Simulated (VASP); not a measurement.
# SnPt3 (Pm-3m) in VASP: further runs

SnPt3 is run at these levels: PBEsol; tasks: single point.

All numbers are computed with VASP 6.6.1; they aren't measurements. Logs are shortened: lines on timing, memory, paths and dates and some standing lists are left out, and cuts for length are marked.

## (1) The cell of the first run

Symmetry: Pm-3m, No. 221, cubic system. The conventional cell has a = 4.000 Å, b = 4.000 Å, c = 4.000 Å, α = 90.00°, β = 90.00°, γ = 90.00°. Sn (site symmetry m-3m) has 12 Pt at 2.83 Å within 3.7 Å. Within 3.7 Å of Pt (site symmetry 4/mmm) lie 4 Sn at 2.83 Å and 8 Pt at 2.83 Å.

## (2) Single point, PBEsol, collinear spin

INCAR

```
SYSTEM = SnPt3
  PREC = Accurate
  ENCUT = 500
  EDIFF = 1E-6
  ISMEAR = 0
  SIGMA = 0.1
  LREAL = .FALSE.
  LASPH = .TRUE.
  NELM = 200
  ALGO = Normal
  ISIF = 2
  LWAVE = .FALSE.
  LCHARG = .FALSE.
  ISPIN = 2
  MAGMOM = 0 1 1 1
  LORBIT = 11
  LMAXMIX = 4
  GGA = PS
  NBANDS = 34
  GGA_COMPAT = .FALSE.
```

KPOINTS

```
regular mesh
0
G
  4 4 4
  0 0 0
```

POSCAR

```
SnPt3
1.0
    4.0000000000      0.0000000000      0.0000000000
    0.0000000000      4.0000000000      0.0000000000
    0.0000000000      0.0000000000      4.0000000000
Sn Pt
1 3
Direct
    0.0000000000      0.0000000000      0.0000000000
    0.0000000000      0.5000000000      0.5000000000
    0.5000000000      0.0000000000      0.5000000000
    0.5000000000      0.5000000000      0.0000000000
```

Potentials or basis: VASP PAW PBE potentials, release 64 (Sn_d, Pt).

Command:

```
cat potpaw_PBE.64/Sn_d/POTCAR potpaw_PBE.64/Pt/POTCAR > POTCAR
mpirun -np 1 vasp_std > vasp.out
```

OUTCAR:

```text
SYSTEM = SnPt3
   PREC = Accurate
   ENCUT = 500
   EDIFF = 1E-6
   ISMEAR = 0
   LREAL = .FALSE.
   LASPH = .TRUE.
   NELM = 200
   ISIF = 2
   ISPIN = 2
   LORBIT = 11
   GGA = PS

 ion  position               nearest neighbor table
   1  0.000  0.000  0.000-   2 2.83   3 2.83   4 2.83   2 2.83   3 2.83   2 2.83   4 2.83   2 2.83
                             3 2.83   4 2.83   3 2.83   4 2.83
   2  0.000  0.500  0.500-   1 2.83   3 2.83   4 2.83   1 2.83   4 2.83   1 2.83   3 2.83   1 2.83
                             3 2.83   4 2.83   4 2.83   3 2.83
   3  0.500  0.000  0.500-   1 2.83   2 2.83   4 2.83   1 2.83   4 2.83   2 2.83   4 2.83   4 2.83
                             1 2.83   2 2.83   1 2.83   2 2.83
   4  0.500  0.500  0.000-   1 2.83   2 2.83   3 2.83   2 2.83   3 2.83   1 2.83   3 2.83   3 2.83
                             1 2.83   2 2.83   2 2.83   1 2.83

  LATTYP: Found a simple cubic cell.
 ALAT       =     4.0000000000

  Lattice vectors:

 A1 = (   4.0000000000,   0.0000000000,   0.0000000000)
 A2 = (   0.0000000000,   4.0000000000,   0.0000000000)
 A3 = (   0.0000000000,   0.0000000000,   4.0000000000)

Analysis of symmetry for initial positions (statically):
=====================================================================
 Subroutine PRICEL returns:
 Original cell was already a primitive cell.

 Routine SETGRP: Setting up the symmetry group for a
 simple cubic supercell.

 Subroutine GETGRP returns: Found 48 space group operations
 (whereof 48 operations were pure point group operations)
 out of a pool of 48 trial point group operations.

The static configuration has the point symmetry O_h .

Analysis of symmetry for dynamics (positions and initial velocities):
=====================================================================
 Subroutine PRICEL returns:
 Original cell was already a primitive cell.

 Routine SETGRP: Setting up the symmetry group for a
 simple cubic supercell.

 Subroutine GETGRP returns: Found 48 space group operations
 (whereof 48 operations were pure point group operations)
 out of a pool of 48 trial point group operations.

The dynamic configuration has the point symmetry O_h .

Analysis of structural, dynamic, and magnetic symmetry:
=====================================================================
 Subroutine PRICEL returns:
 Original cell was already a primitive cell.

 Routine SETGRP: Setting up the symmetry group for a
 simple cubic supercell.

 Subroutine GETGRP returns: Found 48 space group operations
 (whereof 48 operations were pure point group operations)
 out of a pool of 48 trial point group operations.

The overall configuration has the point symmetry O_h .
[... 119 lines left out ...]
 spin polarized calculation
 Gauss-broadening in eV      SIGMA  =   0.10
  energy-cutoff  :      500.00
  volume of cell :       64.00
 maximum number of plane-waves:      1647
 NGX is ok and might be reduce to    30
   NGX = 15   NGY = 15   NGZ = 15

 number of electron      44.0000025 magnetization      -0.0001463

 number of electron      44.0000025 magnetization       0.0001347

 Free energy of the ion-electron system (eV)
  ---------------------------------------------------
  ext. energy  EPLUGINS =         0.00000000
  ---------------------------------------------------
  free energy    TOTEN  =       -26.76311822 eV

  energy without entropy =      -26.75311865  energy(sigma->0) =      -26.75811843

 E-fermi :  11.9999     XC(G=0): -13.2506

 val. band max:       11.9720305515   @ k =   0.5000   0.0000   0.0000
 cond. band min:      12.1873868492   @ k =   0.5000   0.5000   0.2500
 fundamental gap:      0.2153562977
 Fermi energy:        11.9998945187

 spin component 1

 k-point     1 :       0.0000    0.0000    0.0000
  band No.  band energies     occupation
      1     -10.0822      1.00000
      2     -10.0822      1.00000
      3     -10.0659      1.00000
      4     -10.0659      1.00000
      5     -10.0659      1.00000
      6      -0.2720      1.00000
[... 359 lines left out ...]
     33      26.0872      0.00000
     34      26.0872      0.00000
 Fermi energy:        11.9998945187

 spin component 2

 k-point     1 :       0.0000    0.0000    0.0000
  band No.  band energies     occupation
      1     -10.0822      1.00000
      2     -10.0822      1.00000
      3     -10.0659      1.00000
      4     -10.0659      1.00000
      5     -10.0659      1.00000
      6      -0.2719      1.00000
[... 359 lines left out ...]
     33      26.0872      0.00000
     34      26.0872      0.00000

------------------------ aborting loop because EDIFF is reached ----------------------------------------

  FORCE on cell =-STRESS in cart. coord.  units (eV):
  Direction    XX          YY          ZZ          XY          YZ          ZX
  --------------------------------------------------------------------------------------
  -------------------------------------------------------------------------------------
  Total        0.4544210      0.4544210      0.4544210      0.0000000      0.0000000      0.0000000
  in kB       11.3759860     11.3759860     11.3759860      0.0000000      0.0000000      0.0000000
  external PRESSURE =      11.3759860 kB  Pullay stress =       0.0000000 kB

 VOLUME and BASIS-vectors are now :
 -----------------------------------------------------------------------------
  energy-cutoff  :      500.00
  volume of cell :       64.00
      direct lattice vectors                 reciprocal lattice vectors
     4.000000000  0.000000000  0.000000000     0.250000000  0.000000000  0.000000000
     0.000000000  4.000000000  0.000000000     0.000000000  0.250000000  0.000000000
     0.000000000  0.000000000  4.000000000     0.000000000  0.000000000  0.250000000

 POSITION                                       TOTAL-FORCE (eV/Angst)
 -----------------------------------------------------------------------------------
      0.00000      0.00000      0.00000         0.000000      0.000000      0.000000
      0.00000      2.00000      2.00000         0.000000      0.000000      0.000000
      2.00000      0.00000      2.00000         0.000000      0.000000      0.000000
      2.00000      2.00000      0.00000         0.000000      0.000000      0.000000
 -----------------------------------------------------------------------------------
    total drift:                                0.000000      0.000000     -0.000000

  FREE ENERGIE OF THE ION-ELECTRON SYSTEM (eV)
  ---------------------------------------------------
  free  energy   TOTEN  =       -26.7631182214 eV

  energy  without entropy=      -26.7531186467  energy(sigma->0) =      -26.75811843

 total charge

# of ion       s       p       d       tot
------------------------------------------
    1        1.065   1.110  10.152  12.326
    2        0.607   0.568   8.176   9.351
    3        0.607   0.568   8.176   9.351
    4        0.607   0.568   8.176   9.351
--------------------------------------------------
tot          2.886   2.815  34.679  40.379

 magnetization (x)

# of ion       s       p       d       tot
------------------------------------------
    1        0.000   0.000   0.000   0.000
    2       -0.000   0.000  -0.000  -0.000
    3       -0.000   0.000  -0.000  -0.000
    4       -0.000   0.000  -0.000  -0.000
--------------------------------------------------
tot          0.000   0.000  -0.000  -0.000
```

OSZICAR:

```text
N       E                     dE             d eps       ncg     rms          rms(c)
DAV:   1     0.378775990915E+03    0.37878E+03   -0.19237E+04  1492   0.165E+03
DAV:   2     0.118389624937E+02   -0.36694E+03   -0.34062E+03  1412   0.453E+02
DAV:   3    -0.263994789285E+02   -0.38238E+02   -0.36663E+02  1532   0.115E+02
DAV:   4    -0.275266878128E+02   -0.11272E+01   -0.11243E+01  1576   0.194E+01
DAV:   5    -0.275550809145E+02   -0.28393E-01   -0.28388E-01  1752   0.326E+00    0.201E+01
DAV:   6    -0.269044742135E+02    0.65061E+00   -0.18973E+00  1498   0.899E+00    0.969E+00
DAV:   7    -0.267871393067E+02    0.11733E+00   -0.14820E-01  1862   0.387E+00    0.446E+00
DAV:   8    -0.267705048235E+02    0.16634E-01   -0.25646E-02  1728   0.115E+00    0.141E+00
DAV:   9    -0.267641902011E+02    0.63146E-02   -0.16225E-03  1596   0.316E-01    0.250E-01
DAV:  10    -0.267634423310E+02    0.74787E-03   -0.83273E-04  1822   0.296E-01    0.158E-01
DAV:  11    -0.267631206446E+02    0.32169E-03   -0.16133E-04  1814   0.113E-01    0.328E-02
DAV:  12    -0.267631178795E+02    0.27651E-05   -0.71719E-06  1680   0.242E-02    0.122E-02
DAV:  13    -0.267631182214E+02   -0.34186E-06   -0.15778E-06  1066   0.128E-02
   1 F= -.26763118E+02 E0= -.26758118E+02  d E =-.999957E-02  mag=    -0.0001
```

stdout:

```text
POSCAR found type information on POSCAR SnPt
 POSCAR found :  2 types and       4 ions
 scaLAPACK will be used
 -----------------------------------------------------------------------------
|                                                                             |
|                                                                             |
|     You enforced a specific xc type in the INCAR file but a different       |
|     I HOPE YOU KNOW WHAT YOU ARE DOING!                                     |
|                                                                             |
 -----------------------------------------------------------------------------

 LDA part: xc-table for (Slater+PW92), standard interpolation
 POSCAR, INCAR and KPOINTS ok, starting setup
 FFT: planning ... GRIDC
 FFT: planning ... GRID_SOFT
 FFT: planning ... GRID
 WAVECAR not read
 entering main loop
```

Wall time 88 s (1 thread of Intel Xeon 8481C, shared host); peak memory 0.2 GiB.

Results:

* Free energy: -26.7631 eV
* Pressure: 1.1 GPa
* Band gap on the k mesh: zero (filled and empty bands overlap)
* Net moment: 0.00 μB per cell
* Valence electrons inside the program's atomic spheres: Sn 12.33; Pt 9.35

Levels at points of the mesh, in eV from the Fermi level:
Spin up:
```tsv
k point	band 18	band 19	band 20	band 21	band 22	band 23	band 24	band 25	band 26	band 27
(0.00, 0.00, 0.00)	-1.49	-1.41	-1.41	-0.59	-0.03	-0.03	-0.03	2.76	6.06	6.06
(0.50, 0.00, 0.00)	-2.68	-2.68	-2.56	-1.31	-0.03	1.63	3.73	3.73	5.14	5.14
(0.50, 0.50, 0.00)	-2.94	-2.81	-2.28	-2.09	-1.76	0.74	0.74	4.90	6.54	7.40
(0.50, 0.50, 0.50)	-2.81	-2.28	-2.28	-0.99	-0.49	-0.49	-0.49	0.74	3.45	3.45
```
Spin down:
| k point | band 19 | band 20 | band 21 | band 22 | band 23 | band 24 | band 25 | band 26 |
| --- | --- | --- | --- | --- | --- | --- | --- | --- |
| (0.00, 0.00, 0.00) | -1.41 | -1.41 | -0.59 | -0.03 | -0.03 | -0.03 | 2.76 | 6.06 |
| (0.50, 0.00, 0.00) | -2.68 | -2.56 | -1.31 | -0.03 | 1.63 | 3.73 | 3.73 | 5.14 |
| (0.50, 0.50, 0.00) | -2.81 | -2.28 | -2.09 | -1.76 | 0.74 | 0.74 | 4.90 | 6.54 |
| (0.50, 0.50, 0.50) | -2.28 | -2.28 | -0.99 | -0.49 | -0.49 | -0.49 | 0.74 | 3.45 |

Caveat: the k points lie up to 0.39 Å⁻¹ apart; the PAW data sets were made with another functional, which shifts forces and pressure a little; spin-orbit coupling is left out, which moves the levels of the heavy elements.

## (3) Single point, PBEsol

This run uses another cell than the first one, of 16.07 Å³/atom.

INCAR

```
  PREC = Accurate
  ENCUT = 500
  EDIFF = 1E-6
  ISMEAR = 0
  SIGMA = 0.1
  LREAL = F
  LASPH = T
  NELM = 120
  ALGO = Normal
  ISIF = 2
  LWAVE = F
  LCHARG = F
  GGA = PS
  NBANDS = 30
  GGA_COMPAT = F
```

KPOINTS

```
regular mesh
0
Gamma
  10 10 10
```

POSCAR

```
SnPt3
1.0
    4.0060636017      0.0000000000      0.0000000000
    0.0000000000      4.0060636017      0.0000000000
    0.0000000000      0.0000000000      4.0060636017
Sn Pt
1 3
Direct
    0.0000000000      0.0000000000      0.0000000000
    0.0000000000      0.5000000000      0.5000000000
    0.5000000000      0.0000000000      0.5000000000
    0.5000000000      0.5000000000      0.0000000000
```

Potentials or basis: VASP PAW PBE potentials, release 64 (Sn_d, Pt).

Command:

```
cat potpaw_PBE.64/Sn_d/POTCAR potpaw_PBE.64/Pt/POTCAR > POTCAR
mpirun -np 1 vasp_std > vasp.out
```

OUTCAR:

```text
PREC = Accurate
   ENCUT = 500
   EDIFF = 1E-6
   ISMEAR = 0
   LREAL = F
   LASPH = T
   NELM = 120
   ISIF = 2
   GGA = PS

 ion  position               nearest neighbor table
   1  0.000  0.000  0.000-   2 2.83   3 2.83   4 2.83   2 2.83   3 2.83   2 2.83   4 2.83   2 2.83
                             3 2.83   4 2.83   3 2.83   4 2.83
   2  0.000  0.500  0.500-   1 2.83   3 2.83   4 2.83   1 2.83   4 2.83   1 2.83   3 2.83   1 2.83
                             3 2.83   4 2.83   4 2.83   3 2.83
   3  0.500  0.000  0.500-   1 2.83   2 2.83   4 2.83   1 2.83   4 2.83   2 2.83   4 2.83   4 2.83
[... 997 lines left out ...]
  --------------------------------------------------------------------------------------
  -------------------------------------------------------------------------------------
  Total       -0.0202074     -0.0202074     -0.0202074     -0.0000000     -0.0000000     -0.0000000
  in kB       -0.5035798     -0.5035798     -0.5035798     -0.0000000     -0.0000000     -0.0000000
  external PRESSURE =      -0.5035798 kB  Pullay stress =       0.0000000 kB

 VOLUME and BASIS-vectors are now :
 -----------------------------------------------------------------------------
  energy-cutoff  :      500.00
  volume of cell :       64.29
      direct lattice vectors                 reciprocal lattice vectors
     4.006063602  0.000000000  0.000000000     0.249621599  0.000000000  0.000000000
     0.000000000  4.006063602  0.000000000     0.000000000  0.249621599  0.000000000
     0.000000000  0.000000000  4.006063602     0.000000000  0.000000000  0.249621599

 POSITION                                       TOTAL-FORCE (eV/Angst)
 -----------------------------------------------------------------------------------
      0.00000      0.00000      0.00000         0.000000      0.000000      0.000000
      0.00000      2.00303      2.00303         0.000000      0.000000      0.000000
      2.00303      0.00000      2.00303         0.000000      0.000000      0.000000
      2.00303      2.00303      0.00000         0.000000      0.000000      0.000000
 -----------------------------------------------------------------------------------
    total drift:                                0.000000      0.000000     -0.000000

  FREE ENERGIE OF THE ION-ELECTRON SYSTEM (eV)
  ---------------------------------------------------
  free  energy   TOTEN  =       -26.7339905397 eV

  energy  without entropy=      -26.7285969709  energy(sigma->0) =      -26.73129376
```

stdout:

```text
POSCAR found type information on POSCAR SnPt
 POSCAR found :  2 types and       4 ions
 scaLAPACK will be used
 -----------------------------------------------------------------------------
|                                                                             |
|                                                                             |
|     You enforced a specific xc type in the INCAR file but a different       |
|     I HOPE YOU KNOW WHAT YOU ARE DOING!                                     |
|                                                                             |
 -----------------------------------------------------------------------------

 LDA part: xc-table for (Slater+PW92), standard interpolation
 POSCAR, INCAR and KPOINTS ok, starting setup
 FFT: planning ... GRIDC
 FFT: planning ... GRID_SOFT
 FFT: planning ... GRID
 WAVECAR not read
 entering main loop
```

Run time: 2.1 min. Hardware: 1 thread of Intel Xeon 8481C, shared host; peak memory 0.23 GiB.

What came out:

```yaml
Free_energy: -26.7340 eV
Pressure: -0.1 GPa
Band_gap_on_the_k_mesh: zero (bands 22 and 23 overlap by 0.46 eV)
```

Caveat: the PAW data sets were made with another functional, which shifts forces and pressure a little; spin-orbit coupling is left out, which moves the levels of the heavy elements.

The gap in the log of VASP goes by the Fermi energy; the results here count the filled bands.